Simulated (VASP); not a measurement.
# TlIO3 (Pm-3m) in VASP: notebook

Runs on TlIO3. Level: PBEsol. Tasks: single point, relaxation of cell and atoms.

Everything below comes from runs of VASP 6.6.1. Logs are shortened: lines on timing, memory, paths and dates and some standing lists are left out, and cuts for length are marked.

## Step 1: The cell of the first run

Symmetry: Pm-3m, No. 221, cubic system. Conventional cell: a = 4.195 Å, b = 4.195 Å, c = 4.195 Å, α = 90.00°, β = 90.00°, γ = 90.00°. Tl (site symmetry m-3m) has 12 O at 2.97 Å and 8 I at 3.63 Å within 3.9 Å. Within 2.8 Å of I (site symmetry m-3m) lie 6 O at 2.10 Å. O (site symmetry 4/mmm) has 2 I at 2.10 Å within 2.8 Å.

## Step 2: Single point, PBEsol

INCAR reads:

```
SYSTEM = TlIO3
  ALGO = Normal
  EDIFF = 1E-6
  ENCUT = 600
  GGA = PS
  GGA_COMPAT = .False.
  ISIF = 2
  ISMEAR = 1
  LASPH = .True.
  LCHARG = .False.
  LREAL = .False.
  LWAVE = .False.
  NBANDS = 27
  NELM = 120
  PREC = Accurate
  SIGMA = 0.02
```

KPOINTS reads:

```
k-points
0
Gamma
  5 5 5
  0 0 0
```

POSCAR reads:

```
TlIO3
1.0
    4.1945932774      0.0000000000      0.0000000000
    0.0000000000      4.1945932774      0.0000000000
    0.0000000000      0.0000000000      4.1945932774
Tl I O
1 1 3
Direct
    0.0000000000      0.0000000000      0.0000000000
    0.5000000000      0.5000000000      0.5000000000
    0.5000000000      0.0000000000      0.5000000000
    0.5000000000      0.5000000000      0.0000000000
    0.0000000000      0.5000000000      0.5000000000
```

Potentials or basis: VASP PAW PBE potentials, release 64 (Tl_d, I, O).

Run with:

```console
$ cat potpaw_PBE.64/Tl_d/POTCAR potpaw_PBE.64/I/POTCAR potpaw_PBE.64/O/POTCAR > POTCAR
$ mpirun -np 1 vasp_std > vasp.out
```

OUTCAR:

```text
SYSTEM = TlIO3
   EDIFF = 1E-6
   ENCUT = 600
   GGA = PS
   ISIF = 2
   ISMEAR = 1
   LASPH = .True.
   LREAL = .False.
   NELM = 120
   PREC = Accurate

 ion  position               nearest neighbor table
   1  0.000  0.000  0.000-   3 2.97   4 2.97   5 2.97   3 2.97   5 2.97   4 2.97   5 2.97   5 2.97
                             3 2.97   4 2.97   3 2.97   4 2.97   2 3.63   2 3.63   2 3.63   2 3.63
   2  0.500  0.500  0.500-   3 2.10   4 2.10   5 2.10   4 2.10   3 2.10   5 2.10   1 3.63   1 3.63
                             1 3.63   1 3.63   1 3.63   1 3.63   1 3.63   1 3.63
   3  0.500  0.000  0.500-   2 2.10   2 2.10   1 2.97   1 2.97   1 2.97   1 2.97
   4  0.500  0.500  0.000-   2 2.10   2 2.10   1 2.97   1 2.97   1 2.97   1 2.97
   5  0.000  0.500  0.500-   2 2.10   2 2.10   1 2.97   1 2.97   1 2.97   1 2.97

  LATTYP: Found a simple cubic cell.
 ALAT       =     4.1945932774

  Lattice vectors:

 A1 = (   4.1945932774,   0.0000000000,   0.0000000000)
 A2 = (   0.0000000000,   4.1945932774,   0.0000000000)
 A3 = (   0.0000000000,   0.0000000000,   4.1945932774)

Analysis of symmetry for initial positions (statically):
=====================================================================
 Subroutine PRICEL returns:
 Original cell was already a primitive cell.

 Routine SETGRP: Setting up the symmetry group for a
 simple cubic supercell.

 Subroutine GETGRP returns: Found 48 space group operations
 (whereof 48 operations were pure point group operations)
 out of a pool of 48 trial point group operations.

The static configuration has the point symmetry O_h .

Analysis of symmetry for dynamics (positions and initial velocities):
=====================================================================
 Subroutine PRICEL returns:
 Original cell was already a primitive cell.

 Routine SETGRP: Setting up the symmetry group for a
 simple cubic supercell.

 Subroutine GETGRP returns: Found 48 space group operations
 (whereof 48 operations were pure point group operations)
 out of a pool of 48 trial point group operations.

The dynamic configuration has the point symmetry O_h .

 Subroutine INISYM returns: Found 48 space group operations
 (whereof 48 operations are pure point group operations),
 and found     1 'primitive' translations

[... 81 lines left out ...]
   LSORBIT =      F    spin-orbit coupling
   LASPH  =      T    aspherical Exc in radial PAW
   ENCUT  =  600.0 eV  44.10 Ry    6.64 a.u.   8.38  8.38  8.38*2*pi/ulx,y,z
   NELM   =    120;   NELMIN=  2; NELMDL= -5     # of ELM steps
   EDIFF  = 0.1E-05   stopping-criterion for ELM
   LREAL  =      F    real-space projection
   EDIFFG = 0.1E-04   stopping-criterion for IOM
   NSW    =      0    number of steps for IOM
   IBRION =     -1    ionic relax: 0-MD 1-quasi-New 2-CG
   NFREE  =      0    steps in history (QN), initial steepest desc. (CG)
   ISIF   =      2    stress and relaxation
   ISYM   =      2    0-nonsym 1-usesym 2-fastsym
   POTIM  = 0.5000    time-step for ionic-motion
   TEBEG  =    0.0;   TEEND  =   0.0 temperature during run
   PSTRESS=    0.0 pullay stress
   NELECT =      38.0000    total number of electrons
   NUPDOWN=      -1.0000    fix difference up-down
   EMIN   =  10.00;   EMAX   =-10.00  energy-range for DOS
   EFERMI =   0.00;   METHOD = LEGACY
   ISMEAR =     1;   SIGMA  =   0.02  broadening in eV -4-tet -1-fermi 0-gaus
   EFERMI_NEDOS =   21; number of points for ismear=-14 and -15
   IALGO  =     38    algorithm
   IMIX   =      4    mixing-type and parameters
     AMIX     =   0.40;   BMIX     =  1.00
     AMIX_MAG =   1.60;   BMIX_MAG =  1.00
  volume/ion in A,a.u.               =      14.76        99.61
  Fermi-wavevector in a.u.,A,eV,Ry     =   1.312138  2.479581 23.425233  1.721706
  Thomas-Fermi vector in A             =   2.442551
   LORBIT       =      0    0 simple, 1 ext, 2 COOP (PROOUT), +10 PAW based schemes
   GGA     = PS    functional components
   LHFCALC =     F    Hartree Fock is set to
   AEXX    =    0.0000 exact exchange contribution
   IVDW    =     0    specifies the selected vdW correction
   LEPSILON=     F    determine dielectric tensor
   LRPA    =     F    only Hartree local field effects (RPA)
 non-spin polarized calculation
 Methfessel and Paxton  Order N= 1 SIGMA  =   0.02
  energy-cutoff  :      600.00
  volume of cell :       73.80
 maximum number of plane-waves:      2517
 NGX is ok and might be reduce to    36
   NGX = 17   NGY = 17   NGZ = 17

 number of electron      38.0000005 magnetization

 Free energy of the ion-electron system (eV)
  ---------------------------------------------------
  ext. energy  EPLUGINS =         0.00000000
  ---------------------------------------------------
  free energy    TOTEN  =       -22.07609524 eV

  energy without entropy =      -22.07620656  energy(sigma->0) =      -22.07613235

 E-fermi :   5.6838     XC(G=0): -11.0337

 val. band max:        5.6669599966   @ k =   0.4000   0.4000   0.0000
 cond. band min:       6.8233496138   @ k =   0.4000   0.4000   0.4000
 fundamental gap:      1.1563896172
 Fermi energy:         5.6837976410

 k-point     1 :       0.0000    0.0000    0.0000
  band No.  band energies     occupation
      1     -14.6114      2.00000
      2     -11.2687      2.00000
      3     -11.2687      2.00000
      4      -3.7234      2.00000
      5      -3.3089      2.00000
      6      -3.3089      2.00000
[... 289 lines left out ...]
     26      18.3494      0.00000
     27      18.7955      0.00000

------------------------ aborting loop because EDIFF is reached ----------------------------------------

  FORCE on cell =-STRESS in cart. coord.  units (eV):
  Direction    XX          YY          ZZ          XY          YZ          ZX
  --------------------------------------------------------------------------------------
  -------------------------------------------------------------------------------------
  Total       -0.2366133     -0.2366133     -0.2366133     -0.0000000     -0.0000000      0.0000000
  in kB       -5.1366523     -5.1366523     -5.1366523     -0.0000000     -0.0000000      0.0000000
  external PRESSURE =      -5.1366523 kB  Pullay stress =       0.0000000 kB

 VOLUME and BASIS-vectors are now :
 -----------------------------------------------------------------------------
  energy-cutoff  :      600.00
  volume of cell :       73.80
      direct lattice vectors                 reciprocal lattice vectors
     4.194593277  0.000000000  0.000000000     0.238402137  0.000000000  0.000000000
     0.000000000  4.194593277  0.000000000     0.000000000  0.238402137  0.000000000
     0.000000000  0.000000000  4.194593277     0.000000000  0.000000000  0.238402137

 POSITION                                       TOTAL-FORCE (eV/Angst)
 -----------------------------------------------------------------------------------
      0.00000      0.00000      0.00000         0.000000      0.000000      0.000000
      2.09730      2.09730      2.09730         0.000000      0.000000      0.000000
      2.09730      0.00000      2.09730         0.000000      0.000000      0.000000
      2.09730      2.09730      0.00000         0.000000      0.000000      0.000000
      0.00000      2.09730      2.09730         0.000000      0.000000      0.000000
 -----------------------------------------------------------------------------------
    total drift:                                0.000000      0.000000      0.000000

  FREE ENERGIE OF THE ION-ELECTRON SYSTEM (eV)
  ---------------------------------------------------
  free  energy   TOTEN  =       -22.0760952403 eV

  energy  without entropy=      -22.0762065600  energy(sigma->0) =      -22.07613235
```

OSZICAR:

```text
N       E                     dE             d eps       ncg     rms          rms(c)
DAV:   1     0.243154786124E+03    0.24315E+03   -0.21830E+04   540   0.149E+03
DAV:   2    -0.132329796953E+02   -0.25639E+03   -0.24959E+03   660   0.327E+02
DAV:   3    -0.271831910950E+02   -0.13950E+02   -0.13852E+02   616   0.713E+01
DAV:   4    -0.273288980703E+02   -0.14571E+00   -0.14562E+00   605   0.792E+00
DAV:   5    -0.273306215810E+02   -0.17235E-02   -0.17235E-02   606   0.849E-01    0.359E+01
DAV:   6    -0.223565911972E+02    0.49740E+01   -0.19991E+01   567   0.270E+01    0.174E+01
DAV:   7    -0.221325932445E+02    0.22400E+00   -0.20432E+00   588   0.848E+00    0.217E+01
DAV:   8    -0.221197251754E+02    0.12868E-01   -0.79972E-02   595   0.154E+00    0.199E+01
DAV:   9    -0.221163226567E+02    0.34025E-02   -0.26231E-01   570   0.287E+00    0.163E+00
DAV:  10    -0.220770698310E+02    0.39253E-01   -0.85852E-02   564   0.184E+00    0.293E+00
DAV:  11    -0.220769944717E+02    0.75359E-04   -0.71833E-03   606   0.462E-01    0.165E+00
DAV:  12    -0.220771156810E+02   -0.12121E-03   -0.14126E-04   643   0.794E-02    0.120E+00
DAV:  13    -0.220761070775E+02    0.10086E-02   -0.24974E-03   564   0.341E-01    0.847E-02
DAV:  14    -0.220761155650E+02   -0.84875E-05   -0.19864E-04   586   0.777E-02    0.168E-01
DAV:  15    -0.220760995868E+02    0.15978E-04   -0.16711E-04   570   0.845E-02    0.127E-01
DAV:  16    -0.220760955061E+02    0.40808E-05   -0.17321E-05   564   0.268E-02    0.609E-02
DAV:  17    -0.220760952403E+02    0.26581E-06   -0.44671E-06   492   0.138E-02
   1 F= -.22076095E+02 E0= -.22076132E+02  d E =0.111320E-03
```

Wall time 18 s (1 thread of Intel Xeon (Emerald Rapids), shared host); peak memory 0.21 GiB.

What came out:

* Free energy: -22.0761 eV
* Pressure: -0.5 GPa
* Band gap on the k mesh: 1.16 eV (least direct gap 1.92 eV)

Caveat: the PAW data sets were made with another functional, which shifts forces and pressure a little; spin-orbit coupling is left out, which moves the levels of the heavy elements; an odd mesh through Γ misses points on the zone boundary, where band edges can lie.

## Step 3: Relaxation of cell and atoms, PBEsol

This run uses another cell than the first one, of 15.35 Å³/atom.

INCAR reads:

```
PREC     = Accurate       # precision mode
ENCUT    = 600            # plane-wave cutoff, eV
EDIFF    = 1E-7           # SCF threshold, eV
ISMEAR   = 1              # smearing method
SIGMA    = 0.02           # smearing width, eV
LREAL    = F              # projectors in reciprocal space
LASPH    = T              # aspherical terms in the spheres
NELM     = 120            # most SCF steps
ALGO     = Normal         # electronic algorithm
ISIF     = 3              # what is computed and relaxed
LWAVE    = F              # write WAVECAR
LCHARG   = F              # write CHGCAR
GGA      = PS             # functional
IBRION   = 2              # ionic algorithm
NSW      = 80             # ionic steps
EDIFFG   = -0.01          # ionic threshold
GGA_COMPAT= F            
NELMIN   = 4
```

KPOINTS reads:

```
regular mesh
0
Gamma
  5 5 5
```

Changes to POSCAR since step 2:

```diff
@@ -2,5 +2,5 @@
 1.0
-    4.1945932774      0.0000000000      0.0000000000
-    0.0000000000      4.1945932774      0.0000000000
-    0.0000000000      0.0000000000      4.1945932774
+    4.2496670000      0.0000000000      0.0000000000
+    0.0000000000      4.2496670000      0.0000000000
+    0.0000000000      0.0000000000      4.2496670000
 Tl I O
```

Potentials or basis: VASP PAW PBE potentials, release 64 (Tl_d, I, O).

Run with:

```console
$ cat potpaw_PBE.64/Tl_d/POTCAR potpaw_PBE.64/I/POTCAR potpaw_PBE.64/O/POTCAR > POTCAR
$ mpirun -np 1 vasp_std > vasp.out
```

It took 83 s on 1 thread of Intel Xeon 8481C, shared host; peak memory 0.23 GiB.

Results (log left out):

```
Free energy                           : -22.0814 eV
Relaxed volume                        : 14.70 Å³/atom
Relaxed cell                          : a = 4.189 Å, b = 4.189 Å, c = 4.189 Å, α = 90.00°, β = 90.00°, γ = 90.00°
Space group after relaxing (to 0.1 Å) : Pm-3m (No. 221)
Energy gained by relaxing             : 10.8 meV/atom
Ionic steps                           : 3
Pressure after relaxing               : 0.0 GPa
Band gap on the k mesh                : 1.17 eV (least direct gap 1.92 eV)
```

The path:
```tsv
step	energy change (eV)	largest force (eV/Å)	pressure (GPa)	volume (Å³)
1	0.0000	0.0000	-5.08	76.75
2	-0.0296	0.0000	3.96	71.47
3	-0.0540	0.0000	0.00	73.50
```

Final structure:
```xyz
5
Lattice="4.1889 0.0000 0.0000 0.0000 4.1889 0.0000 0.0000 0.0000 4.1889" Properties=species:S:1:pos:R:3 pbc="T T T"
Tl    0.0000    0.0000    0.0000
I     2.0944    2.0944    2.0944
O     2.0944    0.0000    2.0944
O     2.0944    2.0944    0.0000
O     0.0000    2.0944    2.0944
```

Levels at points of the mesh, in eV from the valence-band top:
```tsv
k point	band 16	band 17	band 18	band 19	band 20	band 21	band 22	band 23
(0.00, 0.00, 0.00)	-2.21	-1.85	-1.85	-1.85	6.82	6.82	6.82	8.40
```

Caveat: the PAW data sets were made with another functional, which shifts forces and pressure a little; spin-orbit coupling is left out, which moves the levels of the heavy elements; an odd mesh through Γ misses points on the zone boundary, where band edges can lie.
